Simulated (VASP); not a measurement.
# EuGe2 (P-3m1) in VASP: notebook

EuGe2 is run at these levels: LDA; tasks: single point.

Everything below comes from runs of VASP 6.6.1. Logs are shortened: lines on timing, memory, paths and dates and some standing lists are left out, and cuts for length are marked.

### Step 1. The cell of the first run

It takes space group P-3m1 (No. 164, trigonal). Conventional cell: a = 4.239 Å, b = 4.239 Å, c = 4.173 Å, α = 90.00°, β = 90.00°, γ = 120.00°. Within 4.3 Å of Eu (site symmetry -3m) lie 12 Ge at 3.17 to 3.26 Å and 8 Eu at 4.17 to 4.24 Å. Within 3.3 Å of Ge (site symmetry 3m) lie 3 Ge at 2.45 Å and 6 Eu at 3.17 to 3.26 Å.

### Step 2. Single point, LDA, collinear spin, ferromagnetic start (21.64 Å³/atom)

INCAR

```
SYSTEM = EuGe2
PREC = Accurate ; ENCUT = 520
EDIFF = 1E-7 ; ISMEAR = -1
SIGMA = 0.03 ; LREAL = .FALSE.
LASPH = .TRUE. ; NELM = 150
ALGO = Normal ; ISIF = 2
LWAVE = .FALSE. ; LCHARG = .FALSE.
ISPIN = 2 ; MAGMOM = 7 0 0
LORBIT = 11 ; LMAXMIX = 6
GGA = CA ; NBANDS = 34
```

KPOINTS

```
Automatic mesh
0
G
  8 8 7
  0 0 0
```

POSCAR

```
EuGe2
1.0
    4.2387870843      0.0000000000      0.0000000000
   -2.1193935422      3.6708972962      0.0000000000
    0.0000000000      0.0000000000      4.1730161986
Eu Ge
1 2
Direct
    0.0000000000      0.0000000000      0.0000000000
    0.6666666667      0.3333333333      0.5157329300
    0.3333333333      0.6666666667      0.4842670700
```

Potentials or basis: VASP PAW PBE potentials, release 64 (Eu, Ge_d).

On the command line:

```console
> cat potpaw_PBE.64/Eu/POTCAR potpaw_PBE.64/Ge_d/POTCAR > POTCAR
> mpirun -np 1 vasp_std > vasp.out
```

OUTCAR:

```text
SYSTEM = EuGe2
   PREC = Accurate
   ENCUT = 520
   EDIFF = 1E-7
   ISMEAR = -1
   LREAL = .FALSE.
   LASPH = .TRUE.
   NELM = 150
   ISIF = 2
   ISPIN = 2
   LORBIT = 11
   GGA = CA

 ion  position               nearest neighbor table
   1  0.000  0.000  0.000-   2 3.17   3 3.17   3 3.17   2 3.17   2 3.17   3 3.17
   2  0.667  0.333  0.516-   3 2.45   3 2.45   3 2.45   1 3.17   1 3.17   1 3.17
   3  0.333  0.667  0.484-   2 2.45   2 2.45   2 2.45   1 3.17   1 3.17   1 3.17

  LATTYP: Found a hexagonal cell.
 ALAT       =     4.2387870843
 C/A-ratio  =     0.9844835599

  Lattice vectors:

 A1 = (   4.2387870843,   0.0000000000,   0.0000000000)
 A2 = (  -2.1193935422,   3.6708972962,   0.0000000000)
 A3 = (   0.0000000000,   0.0000000000,   4.1730161986)

Analysis of symmetry for initial positions (statically):
=====================================================================
 Subroutine PRICEL returns:
 Original cell was already a primitive cell.

 Routine SETGRP: Setting up the symmetry group for a
 hexagonal supercell.

 Subroutine GETGRP returns: Found 12 space group operations
 (whereof 12 operations were pure point group operations)
 out of a pool of 24 trial point group operations.

The static configuration has the point symmetry D_3d.

Analysis of symmetry for dynamics (positions and initial velocities):
=====================================================================
 Subroutine PRICEL returns:
 Original cell was already a primitive cell.

 Routine SETGRP: Setting up the symmetry group for a
 hexagonal supercell.

 Subroutine GETGRP returns: Found 12 space group operations
 (whereof 12 operations were pure point group operations)
 out of a pool of 24 trial point group operations.

The dynamic configuration has the point symmetry D_3d.

Analysis of structural, dynamic, and magnetic symmetry:
=====================================================================
 Subroutine PRICEL returns:
 Original cell was already a primitive cell.

 Routine SETGRP: Setting up the symmetry group for a
 hexagonal supercell.

 Subroutine GETGRP returns: Found 12 space group operations
 (whereof 12 operations were pure point group operations)
 out of a pool of 24 trial point group operations.

The overall configuration has the point symmetry D_3d.

 Subroutine INISYM returns: Found 12 space group operations
 (whereof 12 operations are pure point group operations),
 and found     1 'primitive' translations

----------------------------------------------------------------------------------------

                                     Primitive cell

  volume of cell :      64.9328

  direct lattice vectors                    reciprocal lattice vectors
     4.238787084  0.000000000  0.000000000     0.235916544  0.136206480  0.000000000
    -2.119393542  3.670897296  0.000000000     0.000000000  0.272412960  0.000000000
     0.000000000  0.000000000  4.173016199     0.000000000  0.000000000  0.239634823

  length of vectors
     4.238787084  4.238787084  4.173016199     0.272412960  0.272412960  0.239634823

  position of ions in fractional coordinates (direct lattice)
     0.000000000  0.000000000  0.000000000
     0.666666667  0.333333333  0.515732930
     0.333333333  0.666666667  0.484267070

  ion indices of the primitive-cell ions
   primitive index   ion index
                 1           1
                 2           2
                 3           3

----------------------------------------------------------------------------------------

 KPOINTS: Automatic mesh

Automatic generation of k-mesh.
 Grid dimensions read from file:
 generate k-points for:    8    8    7

 Generating k-lattice:

  Cartesian coordinates                     Fractional coordinates (reciprocal lattice)
     0.029489568  0.017025810  0.000000000     0.125000000  0.000000000  0.000000000
     0.000000000  0.034051620  0.000000000     0.000000000  0.125000000  0.000000000
     0.000000000  0.000000000  0.034233546     0.000000000  0.000000000  0.142857143

  Length of vectors
     0.034051620  0.034051620  0.034233546

  Shift w.r.t. Gamma in fractional coordinates (k-lattice)
     0.000000000  0.000000000  0.000000000

 Subroutine IBZKPT returns following result:
 ===========================================

 Found     55 irreducible k-points:

 Following reciprocal coordinates:
            Coordinates               Weight
  0.000000  0.000000  0.000000      1.000000
  0.125000  0.000000  0.000000      6.000000
  0.250000  0.000000  0.000000      6.000000
  0.375000 -0.000000  0.000000      6.000000
  0.500000  0.000000  0.000000      3.000000
  0.125000  0.125000  0.000000      6.000000
[... 16 lines left out ...]
 -0.125000  0.500000  0.142857     12.000000
  0.250000  0.250000  0.142857     12.000000
 [... further k-points ...]
   k-points           NKPTS =     55   k-points in BZ     NKDIM =     55   number of bands    NBANDS=     34
   number of dos      NEDOS =    301   number of ions     NIONS =      3
   total plane-waves  NPLWV =  32768
   dimension x,y,z NGX =    32 NGY =   32 NGZ =   32
   dimension x,y,z NGXF=    64 NGYF=   64 NGZF=   64
   ions per type =               1   2
   NGX,Y,Z   is equivalent  to a cutoff of  12.55, 12.55, 12.75 a.u.
   NGXF,Y,Z  is equivalent  to a cutoff of  25.10, 25.10, 25.50 a.u.
 SYSTEM =  EuGe2
   PREC   = accura    normal or accurate (medium, high low for compatibility)
   ISTART =      0    job   : 0-new  1-cont  2-samecut
   ICHARG =      2    charge: 1-file 2-atom 10-const
   ISPIN  =      2    spin polarized calculation?
   LNONCOLLINEAR =      F non collinear calculations
   LSORBIT =      F    spin-orbit coupling
   LASPH  =      T    aspherical Exc in radial PAW
   ENCUT  =  520.0 eV  38.22 Ry    6.18 a.u.   7.88  7.88  7.76*2*pi/ulx,y,z
   NELM   =    150;   NELMIN=  2; NELMDL= -5     # of ELM steps
   EDIFF  = 0.1E-06   stopping-criterion for ELM
   LREAL  =      F    real-space projection
   EDIFFG = 0.1E-05   stopping-criterion for IOM
   NSW    =      0    number of steps for IOM
   IBRION =     -1    ionic relax: 0-MD 1-quasi-New 2-CG
   NFREE  =      0    steps in history (QN), initial steepest desc. (CG)
   ISIF   =      2    stress and relaxation
   ISYM   =      2    0-nonsym 1-usesym 2-fastsym
   POTIM  = 0.5000    time-step for ionic-motion
   TEBEG  =    0.0;   TEEND  =   0.0 temperature during run
   PSTRESS=    0.0 pullay stress
   NELECT =      45.0000    total number of electrons
   NUPDOWN=      -1.0000    fix difference up-down
   EMIN   =  10.00;   EMAX   =-10.00  energy-range for DOS
   EFERMI =   0.00;   METHOD = LEGACY
   ISMEAR =    -1;   SIGMA  =   0.03  broadening in eV -4-tet -1-fermi 0-gaus
   EFERMI_NEDOS =   21; number of points for ismear=-14 and -15
   IALGO  =     38    algorithm
   IMIX   =      4    mixing-type and parameters
     AMIX     =   0.40;   BMIX     =  1.00
     AMIX_MAG =   1.60;   BMIX_MAG =  1.00
  volume/ion in A,a.u.               =      21.64       146.06
  Fermi-wavevector in a.u.,A,eV,Ry     =   1.448742  2.737725 28.556632  2.098853
  Thomas-Fermi vector in A             =   2.566548
   LORBIT       =     11    0 simple, 1 ext, 2 COOP (PROOUT), +10 PAW based schemes
   GGA     = CA    functional components
   LHFCALC =     F    Hartree Fock is set to
   AEXX    =    0.0000 exact exchange contribution
   IVDW    =     0    specifies the selected vdW correction
   LEPSILON=     F    determine dielectric tensor
   LRPA    =     F    only Hartree local field effects (RPA)
 spin polarized calculation
  energy-cutoff  :      520.00
  volume of cell :       64.93
 maximum number of plane-waves:      1768
 NGX is ok and might be reduce to    32
   NGX = 15   NGY = 15   NGZ = 15

 number of electron      45.0000007 magnetization       6.8594668

 Free energy of the ion-electron system (eV)
  ---------------------------------------------------
  ext. energy  EPLUGINS =         0.00000000
  ---------------------------------------------------
  free energy    TOTEN  =       -23.68274962 eV

  energy without entropy =      -23.67667671  energy(sigma->0) =      -23.67971317

 E-fermi :   5.2200     XC(G=0): -11.2708

 val. band max:        5.2039503967   @ k =   0.1250   0.0000   0.0000
 cond. band min:       5.2297777637   @ k =   0.2500   0.1250   0.1429
 fundamental gap:      0.0258273670
 Fermi energy:         5.2199821798

 spin component 1

 k-point     1 :       0.0000    0.0000    0.0000
  band No.  band energies     occupation
      1     -35.7391      1.00000
      2     -19.4124      1.00000
      3     -19.4124      1.00000
      4     -19.3538      1.00000
      5     -19.3273      1.00000
      6     -19.3273      1.00000
[... 26 lines left out ...]
     33       9.5180      0.00000
     34       9.5181      0.00000
[... 820 lines left out ...]
      4     -19.3854      1.00000
      5     -19.3389      1.00000
      6     -19.2865      1.00000
[... 26 lines left out ...]
     33      11.6470      0.00000
     34      12.0639      0.00000

 [... further k-points ...]

 spin component 2

 k-point     1 :       0.0000    0.0000    0.0000
  band No.  band energies     occupation
      1     -32.9978      1.00000
      2     -19.4131      1.00000
      3     -19.4131      1.00000
      4     -19.3550      1.00000
      5     -19.3280      1.00000
      6     -19.3280      1.00000
[... 26 lines left out ...]
     33      10.2025      0.00000
     34      10.2105      0.00000
[... 820 lines left out ...]
      4     -19.3863      1.00000
      5     -19.3386      1.00000
      6     -19.2872      1.00000
[... 26 lines left out ...]
     33      12.2829      0.00000
     34      12.8217      0.00000

 [... further k-points ...]

------------------------ aborting loop because EDIFF is reached ----------------------------------------

  FORCE on cell =-STRESS in cart. coord.  units (eV):
  Direction    XX          YY          ZZ          XY          YZ          ZX
  --------------------------------------------------------------------------------------
  -------------------------------------------------------------------------------------
  Total        0.2987424      0.2987424     -1.1057873     -0.0000000      0.0000000      0.0000000
  in kB        7.3712902      7.3712902    -27.2846429     -0.0000000      0.0000000      0.0000000
  external PRESSURE =      -4.1806875 kB  Pullay stress =       0.0000000 kB

 VOLUME and BASIS-vectors are now :
 -----------------------------------------------------------------------------
  energy-cutoff  :      520.00
  volume of cell :       64.93
      direct lattice vectors                 reciprocal lattice vectors
     4.238787084  0.000000000  0.000000000     0.235916544  0.136206480  0.000000000
    -2.119393542  3.670897296  0.000000000     0.000000000  0.272412960  0.000000000
     0.000000000  0.000000000  4.173016199     0.000000000  0.000000000  0.239634823

 POSITION                                       TOTAL-FORCE (eV/Angst)
 -----------------------------------------------------------------------------------
      0.00000      0.00000      0.00000         0.000000      0.000000     -0.000000
      2.11939      1.22363      2.15216        -0.000000      0.000000      0.035038
     -0.00000      2.44726      2.02085        -0.000000     -0.000000     -0.035038
 -----------------------------------------------------------------------------------
    total drift:                                0.000000     -0.000000     -0.000000

  FREE ENERGIE OF THE ION-ELECTRON SYSTEM (eV)
  ---------------------------------------------------
  free  energy   TOTEN  =       -23.6827496211 eV

  energy  without entropy=      -23.6766767148  energy(sigma->0) =      -23.67971317

 total charge

# of ion       s       p       d       f       tot
--------------------------------------------------
    1        2.024   5.675   0.455   6.547  14.701
    2        1.157   1.244  10.037   0.000  12.438
    3        1.157   1.244  10.037   0.000  12.438
--------------------------------------------------
tot          4.337   8.164  20.529   6.547  39.577

 magnetization (x)

# of ion       s       p       d       f       tot
--------------------------------------------------
    1       -0.008  -0.085   0.084   6.512   6.503
    2       -0.006  -0.003   0.006   0.000  -0.003
    3       -0.006  -0.003   0.006   0.000  -0.003
--------------------------------------------------
tot         -0.021  -0.090   0.097   6.512   6.497
```

Wall time 2.8 min (1 thread of Intel Xeon Platinum 8375C at 2.90GHz (Ice Lake), shared host); peak memory 0.31 GiB.

What came out:

```
Free energy                                           : -23.6827 eV
Pressure                                              : -0.4 GPa
Largest force                                         : 0.035 eV/Å
Net moment                                            : 6.86 μB per cell
Site moments                                          : Eu +6.50; Ge -0.00 μB
Valence electrons inside the program's atomic spheres : Eu 14.70; Ge 12.44
```

Forces in eV/Å, atoms in the order of the input:
```
Eu   0.000  0.000  0.000
Ge   0.000  0.000  0.035
Ge   0.000  0.000 -0.035
```

Caveat: the PAW data sets were made with another functional, which shifts forces and pressure a little; spin-orbit coupling is left out, which moves the levels of the heavy elements; semilocal functionals describe open f shells poorly, which spoils levels, moments and volumes.

### Step 3. Single point, LDA, collinear spin, ferromagnetic start (22.59 Å³/atom)

This run uses another cell than the first one, of 22.59 Å³/atom.

INCAR

```
PREC = Accurate
ENCUT = 520
EDIFF = 1E-6
ISMEAR = -1
SIGMA = 0.03
LREAL = F
LASPH = T
NELM = 150
ALGO = Normal
ISIF = 2
LWAVE = F
LCHARG = F
ISPIN = 2
MAGMOM = 7 0 0
LORBIT = 11
LMAXMIX = 6
GGA = CA
NBANDS = 34
```

KPOINTS

```
regular mesh
0
Gamma
  8 8 7
```

POSCAR

```
EuGe2
1.0
    4.2993493678      0.0000000000      0.0000000000
   -2.1496746839      3.7233457722      0.0000000000
    0.0000000000      0.0000000000      4.2326387711
Eu Ge
1 2
Direct
    0.0000000000      0.0000000000      0.0000000000
    0.6666666667      0.3333333333      0.5157329300
    0.3333333333      0.6666666667      0.4842670700
```

Potentials or basis: VASP PAW PBE potentials, release 64 (Eu, Ge_d).

On the command line:

```console
> cat potpaw_PBE.64/Eu/POTCAR potpaw_PBE.64/Ge_d/POTCAR > POTCAR
> mpirun -np 1 vasp_std > vasp.out
```

Run time: 3 min. Hardware: 1 thread of Intel Xeon Platinum 8375C at 2.90GHz (Ice Lake), shared host; peak memory 0.32 GiB.

It converged, with:

| Item | Value |
| --- | --- |
| Free energy | -23.6559 eV |
| Pressure | -2.7 GPa |
| Largest force | 0.010 eV/Å |
| Net moment | 6.86 μB per cell |
| Site moments | Eu +6.52; Ge -0.01 μB |
| Valence electrons inside the program's atomic spheres | Eu 14.68; Ge 12.40 |

Forces in eV/Å, atoms in the order of the input:
```
Eu   0.000  0.000  0.000
Ge   0.000  0.000  0.010
Ge   0.000  0.000 -0.010
```

Stress tensor (GPa, compression positive):
```
-1.89  0.00  0.00
 0.00 -1.89  0.00
 0.00  0.00 -4.30
```

Levels at points of the mesh, in eV from the Fermi level:
Spin up:
```tsv
k point	band 24	band 25	band 26	band 27	band 28	band 29
(0.00, 0.00, 0.00)	-0.38	-0.27	-0.20	-0.06	2.33	2.33
(0.50, 0.00, 0.00)	-0.31	-0.29	-0.20	1.71	2.39	2.58
```
Spin down:
```
           k point  band 16  band 17  band 18  band 19  band 20  band 21  band 22  band 23
(0.00, 0.00, 0.00)    -3.01    -2.51    -2.51    -1.47    -0.01     1.95     1.95     3.78
(0.50, 0.00, 0.00)    -8.55    -3.16    -1.87    -1.41     1.19     2.87     3.26     3.31
```

Caveat: the PAW data sets were made with another functional, which shifts forces and pressure a little; spin-orbit coupling is left out, which moves the levels of the heavy elements; semilocal functionals describe open f shells poorly, which spoils levels, moments and volumes.

### Step 4. Single point, LDA (22.59 Å³/atom)

This run uses another cell than the first one, of 22.59 Å³/atom.

INCAR

```
SYSTEM = EuGe2
  PREC = Accurate
  ENCUT = 690
  EDIFF = 1E-6
  ISMEAR = -1
  SIGMA = 0.03
  LREAL = .FALSE.
  LASPH = .TRUE.
  NELM = 300
  ALGO = All
  ISIF = 2
  LWAVE = .FALSE.
  LCHARG = .FALSE.
  GGA = CA
  NBANDS = 30
  GGA_COMPAT = .FALSE.
  LMAXMIX = 6
  ISEARCH = 1
  KPAR = 4
```

KPOINTS

```
Automatic mesh
0
G
  8 8 7
  0 0 0
```

POSCAR is that of step 3.

On the command line:

```console
> cat potpaw_PBE.64/Eu/POTCAR potpaw_PBE.64/Ge_d/POTCAR > POTCAR
> mpirun -np 4 vasp_std > vasp.out
```

Run time: 2.5 min. Hardware: 4 MPI ranks of Intel Xeon Platinum 8259CL at 2.50GHz (Skylake/Cascade Lake), shared host; peak memory 0.46 GiB.

Results (log left out):

```yaml
Free_energy: -17.2347 eV
Pressure: -6.8 GPa
Largest_force: 0.062 eV/Å
Band_gap_on_the_k_mesh: zero (an odd number of electrons rules out a gap without spin polarisation)
```

Forces in eV/Å, atoms in the order of the input:
```
Eu   0.000  0.000  0.000
Ge   0.000  0.000  0.062
Ge   0.000  0.000 -0.062
```

Stress tensor (GPa, compression positive):
```
-5.69  0.00  0.00
 0.00 -5.69  0.00
 0.00  0.00 -9.13
```

Levels at points of the mesh, in eV from the Fermi level:
| k point | band 20 | band 21 | band 22 | band 23 | band 24 | band 25 |
| --- | --- | --- | --- | --- | --- | --- |
| (0.00, 0.00, 0.00) | -0.27 | -0.14 | -0.14 | -0.02 | -0.02 | 0.06 |
| (0.50, 0.00, 0.00) | -0.27 | -0.07 | -0.04 | 0.01 | 0.03 | 0.05 |

Caveat: the cell stands under tension; the PAW data sets were made with another functional, which shifts forces and pressure a little; spin-orbit coupling is left out, which moves the levels of the heavy elements; an odd number of electrons without spin polarisation forces a metal; a magnetic or distorted state may lie lower; semilocal functionals describe open f shells poorly, which spoils levels, moments and volumes.

(Part 1 of 2 ends here.)

The gap in the log of VASP goes by the Fermi energy; the results here count the filled bands.